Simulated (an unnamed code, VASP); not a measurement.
# TaSe2: VASP beside the unnamed code, part 2 of 2

Wanted: the spread between two codes on one cell, functional and k mesh. Of the first pair: The structure shown is the start of the unnamed-code relaxation below; VASP solves that cell, so the two are compared at the walk's first step.

VASP 6.6.1 and the unnamed code.

So far: Starting point; the unnamed code: relaxation, RPBE; VASP: single point, RPBE, start cell, pair 1.

### 3. VASP: single point, RPBE, start cell, pair 1 (continued)

Level of this step: RPBE; plane waves and PAW (Ta_pv, Se) (VASP).

Numbers of over 12 decimals in the logs are rounded to 6 here.

Parts of OUTCAR (step 3):

```text
ion  position               nearest neighbor table
   1  0.000  0.000  0.307-   2 3.07   3 3.07   2 3.12   3 3.12
   2  0.658  0.342  0.237-   1 3.07   1 3.12
   3  0.658  0.342  0.377-   1 3.07   1 3.12

  LATTYP: Found a base centered orthorhombic cell.
 ALAT       =     3.5269768643
 B/A-ratio  =     1.7245670876
 C/A-ratio  =     9.3826680108

 Subroutine GETGRP returns: Found  4 space group operations
 (whereof  2 operations were pure point group operations)

The static configuration has the point symmetry C_1h.
 The point group associated with its full space group is C_2v.

 Found    100 irreducible k-points:

   k-points           NKPTS =    100   k-points in BZ     NKDIM =    100   number of bands    NBANDS=     17

   dimension x,y,z NGX =    64 NGY =   24 NGZ =  216
   dimension x,y,z NGXF=   128 NGYF=   48 NGZF=  432

   ENCUT  =  400.0 eV  29.40 Ry    5.42 a.u.  15.15  5.73 53.97*2*pi/ulx,y,z

   NELECT =      23.0000    total number of electrons

 k-points in reciprocal lattice and weights: Automatic mesh
   0.00000000  0.00000000  0.00000000       0.003
   0.05263158  0.00000000  0.00000000       0.011
   0.10526316  0.00000000  0.00000000       0.011
   0.15789474  0.00000000  0.00000000       0.011
   0.21052632  0.00000000  0.00000000       0.011
   0.26315789  0.00000000  0.00000000       0.011
   0.31578947  0.00000000  0.00000000       0.011
   0.36842105  0.00000000  0.00000000       0.011
   0.42105263  0.00000000  0.00000000       0.011
[...]
0.42105263  0.47368421  0.00000000       0.006
   0.47368421  0.47368421  0.00000000       0.006

 dipolmoment           0.000000      0.000000      0.000004 electrons x Angstroem

 average (electrostatic) potential at core
       1 -47.6640       2 -61.6491       3 -61.6491

 E-fermi :  -3.4115

 k-point     1 :       0.0000    0.0000    0.0000
  band No.  band energies     occupation
    ...
      6      -8.3961      2.00000
      7      -5.8218      2.00000
      8      -4.2581      2.00000
      9      -3.5882      1.94332
     10      -3.5779      1.93083
     11      -2.9979      0.00051
     12      -2.8215      0.00002
     13      -1.7127      0.00000
     14      -1.6300      0.00000
     15      -1.1675      0.00000
    ...

 k-point     2 :       0.0526    0.0000    0.0000
  band No.  band energies     occupation
    ...
      6      -8.3472      2.00000
      7      -5.8174      2.00000
      8      -4.2316      2.00000
      9      -3.7073      1.99463
     10      -3.5545      1.89171
     11      -3.1067      0.00450
     12      -2.8936      0.00006
     13      -1.8689      0.00000
     14      -1.6607      0.00000
     15      -1.1840      0.00000
    ...

 k-point     3 :       0.1053    0.0000    0.0000
  band No.  band energies     occupation
    ...
      7      -5.8054      2.00000
      8      -4.1632      2.00000
      9      -4.0464      1.99999
     10      -3.4846      1.62423
     11      -3.4521      1.38549
     12      -3.0618      0.00183
     13      -2.1835      0.00000
     14      -1.7036      0.00000
     15      -1.2912      0.00000
     16      -1.0292      0.00000
    ...

  Total       -6.8135167     -6.9732118    -15.4090972     -0.0320614      0.0000000      0.0000000
  in kB      -30.7537179    -31.4745232    -69.5510188     -0.1447132      0.0000000      0.0000000
  external PRESSURE =     -43.9264200 kB  Pullay stress =       0.0000000 kB

  energy-cutoff  :      400.00
  volume of cell :      354.96
      direct lattice vectors                 reciprocal lattice vectors
     9.292627000  0.000000000  0.000000000     0.107612196 -0.309576356  0.000000000
     3.320650000  1.154295000  0.000000000     0.000000000  0.866329664  0.000000000
     0.000000000  0.000000000 33.092453000     0.000000000  0.000000000  0.030218370

 POSITION                                       TOTAL-FORCE (eV/Angst)
 -----------------------------------------------------------------------------------
      0.00000      0.00000     10.16900         0.007716     -0.001491      0.000000
      7.25021      0.39477      7.84589        -0.003858      0.000746      3.311173
      7.25021      0.39477     12.49211        -0.003858      0.000746     -3.311173
 -----------------------------------------------------------------------------------
    total drift:                                0.000037     -0.000112      0.000059

  FREE ENERGIE OF THE ION-ELECTRON SYSTEM (eV)
  ---------------------------------------------------
  free  energy   TOTEN  =       -16.8093229761 eV

  energy  without entropy=      -16.7603747593  energy(sigma->0) =      -16.78484887

 vacuum level on the upper side and lower side of the slab         1.780         1.780

 total charge
# of ion       s       p       d       tot
------------------------------------------
    1        0.250   6.048   2.010   8.309
    2        1.494   2.133   0.018   3.645
    3        1.494   2.133   0.018   3.645
--------------------------------------------------
tot          3.238  10.314   2.046  15.599

[... 3 further parts left out ...]
```

### 4. Side by side

Known differences besides the potentials themselves: the unnamed code cuts the interaction across the vacuum, VASP repeats the sheet with a dipole correction (LDIPOL); the data sets hold 45 valence electrons in the unnamed code (on its default PAW (the set named soft_2) files) and 23 in VASP; the cutoff is 420 eV in the unnamed code and 400 eV in VASP; the unnamed code makes its cores anew for this functional, VASP keeps those of its PBE data sets. Total energies have different zeros and are not compared.

Forces (eV/Å; atoms numbered as in POSCAR):

```tsv
atom	unnamed code x, y, z	VASP x, y, z
Ta1	0.007, -0.001, 0.000	0.008, -0.001, 0.000
Se2	-0.004, 0.001, 3.316	-0.004, 0.001, 3.311
Se3	-0.004, 0.001, -3.316	-0.004, 0.001, -3.311
```

The forces differ by 2.1 meV/Å r.m.s., which is 0.1 % of the r.m.s. force of 1.561 eV/Å (both taken over all components). Where the cell holds vacuum, a pressure given here is an average over it and none of the material.

### 5. The unnamed code: relaxation, RPBE

This run makes the geometry at which the two programs are then compared.

The structure compared here is the end of the unnamed-code relaxation.

This is the run of step 2 again, met here at its other cell.

### 6. VASP: single point, RPBE, relaxed cell, pair 2

The same cell, functional, mesh and smearing now go to VASP, with its own data sets.

INCAR reads:

```
SYSTEM = TaSe2
PREC = Accurate
ENCUT = 400
EDIFF = 1E-06
NELM = 120
ISMEAR = -1
SIGMA = 0.05
LREAL = .FALSE.
ALGO = Normal
GGA = RP
NBANDS = 17
LASPH = .TRUE.
LORBIT = 11
LWAVE = .FALSE.
LCHARG = .FALSE.
ISIF = 2
LDIPOL = .TRUE.
IDIPOL = 3
DIPOL = 0.5 0.5 0.307
LVHAR = .TRUE.
GGA_COMPAT = .FALSE.
NELMDL = -8
KPAR = 2
```

POSCAR reads:

```
TaSe2
1.0
    9.2629815747     -0.0072478907      0.0000000000
    3.3091565361      1.1435383679      0.0000000000
    0.0000000000      0.0000000000     33.0924525380
Ta Se
1 2
Direct
    0.9942241610      0.0057758390      0.3072906122
    0.6608879195      0.3391120805      0.2565467419
    0.6608879195      0.3391120805      0.3580344825
```

KPOINTS reads:

```
Automatic mesh
0
Gamma
19 19 1
0 0 0
```

PAW data sets: Ta_pv and Se (PBE family, release 64).

The run is started by

```bash
> mpirun -np 2 vasp_std
```

Log:

```text
[banner, memory and clock lines left out]
running    2 mpi-ranks, on    1 nodes
[...]
[... a notice as in an earlier step ...]

 LDA part: xc-table for (Slater+PW92), standard interpolation
 POSCAR, INCAR and KPOINTS ok, starting setup
[...]
entering main loop
       N       E                     dE             d eps       ncg     rms          rms(c)
DAV:   1     0.119805981900E+03    0.11981E+03   -0.85496E+03  4320   0.760E+02
DAV:   2    -0.736374684968E+01   -0.12717E+03   -0.12465E+03  4621   0.168E+02
DAV:   3    -0.212222312212E+02   -0.13858E+02   -0.13778E+02  5077   0.563E+01
DAV:   4    -0.214063461312E+02   -0.18411E+00   -0.18366E+00  4774   0.786E+00
[...]
DAV:  23    -0.201762708854E+02   -0.51181E-05   -0.19569E-07  2876   0.111E-03    0.188E-04
DAV:  24    -0.201762723225E+02   -0.14372E-05   -0.35861E-08  3074   0.509E-04    0.163E-04
DAV:  25    -0.201762727228E+02   -0.40022E-06   -0.65012E-09  2176   0.221E-04
   1 F= -.20176273E+02 E0= -.20165383E+02  d E =-.217803E-01
```

OUTCAR, selected parts (step 6):

```text
  Total        0.0430890      0.0381251      0.0607788     -0.0009967      0.0000000      0.0000000
  in kB        0.1965006      0.1738635      0.2771726     -0.0045452      0.0000000      0.0000000
  external PRESSURE =       0.2158456 kB  Pullay stress =       0.0000000 kB

 POSITION                                       TOTAL-FORCE (eV/Angst)
 -----------------------------------------------------------------------------------
      9.22859     -0.00060     10.16900         0.000343     -0.000066      0.000000
      7.24397      0.38300      8.48976        -0.000172      0.000033     -0.024935
      7.24397      0.38300     11.84824        -0.000172      0.000033      0.024935
 -----------------------------------------------------------------------------------
    total drift:                                0.000237     -0.000049      0.000061

  FREE ENERGIE OF THE ION-ELECTRON SYSTEM (eV)
  ---------------------------------------------------
  free  energy   TOTEN  =       -20.1762727228 eV

  energy  without entropy=      -20.1544924226  energy(sigma->0) =      -20.16538257

[... 1 part as in an earlier step ...]

[... 2 further parts left out ...]
[key lines of the parts left out:]
E-fermi :  -3.5067
```

### 7. Comparison

What differs besides the data sets and the points named for the pairs above, as far as they apply: the data sets hold 45 valence electrons in the unnamed code (on its default PAW (the set named soft_2) files) and 23 in VASP. Total energies have different zeros and are not compared.

The largest component of a force difference here is 25 meV/Å. Where the cell holds vacuum, a pressure given here is an average over it and none of the material.

### 8. Results

| Quantity | Value |
| --- | --- |
| r.m.s. force difference (single point, RPBE, start cell, pair 1) | 0.14 % of the r.m.s. force |
| r.m.s. force difference (single point, RPBE, relaxed cell, pair 2) | 12 meV/Å |

**Reading.** The r.m.s. force difference is 12 meV/Å (single point, RPBE, relaxed cell, pair 2), at about the 12 meV/Å picked in this series as the mark of a large difference. The data sets hold unlike numbers of valence electrons (45 in the unnamed code and 23 in VASP), so part of the differences may come from the potentials. How closely two codes agree says nothing of how well the functional describes the real material.

[Lines on the potential files, build, host, timing and source positions are cut from VASP's logs without a mark.]

[Logs are printed without paths, hosts, clocks, repeated set-up lines and the standing remarks that a program may print on its own settings, such as how far it seeks lower states.]

[Hosts, paths, dates, database ids (printed as entryN), source tags and the programs' standing remarks are cut or masked in the printed files.]

[VASP runs that did not converge can be left out without a line of their own.]
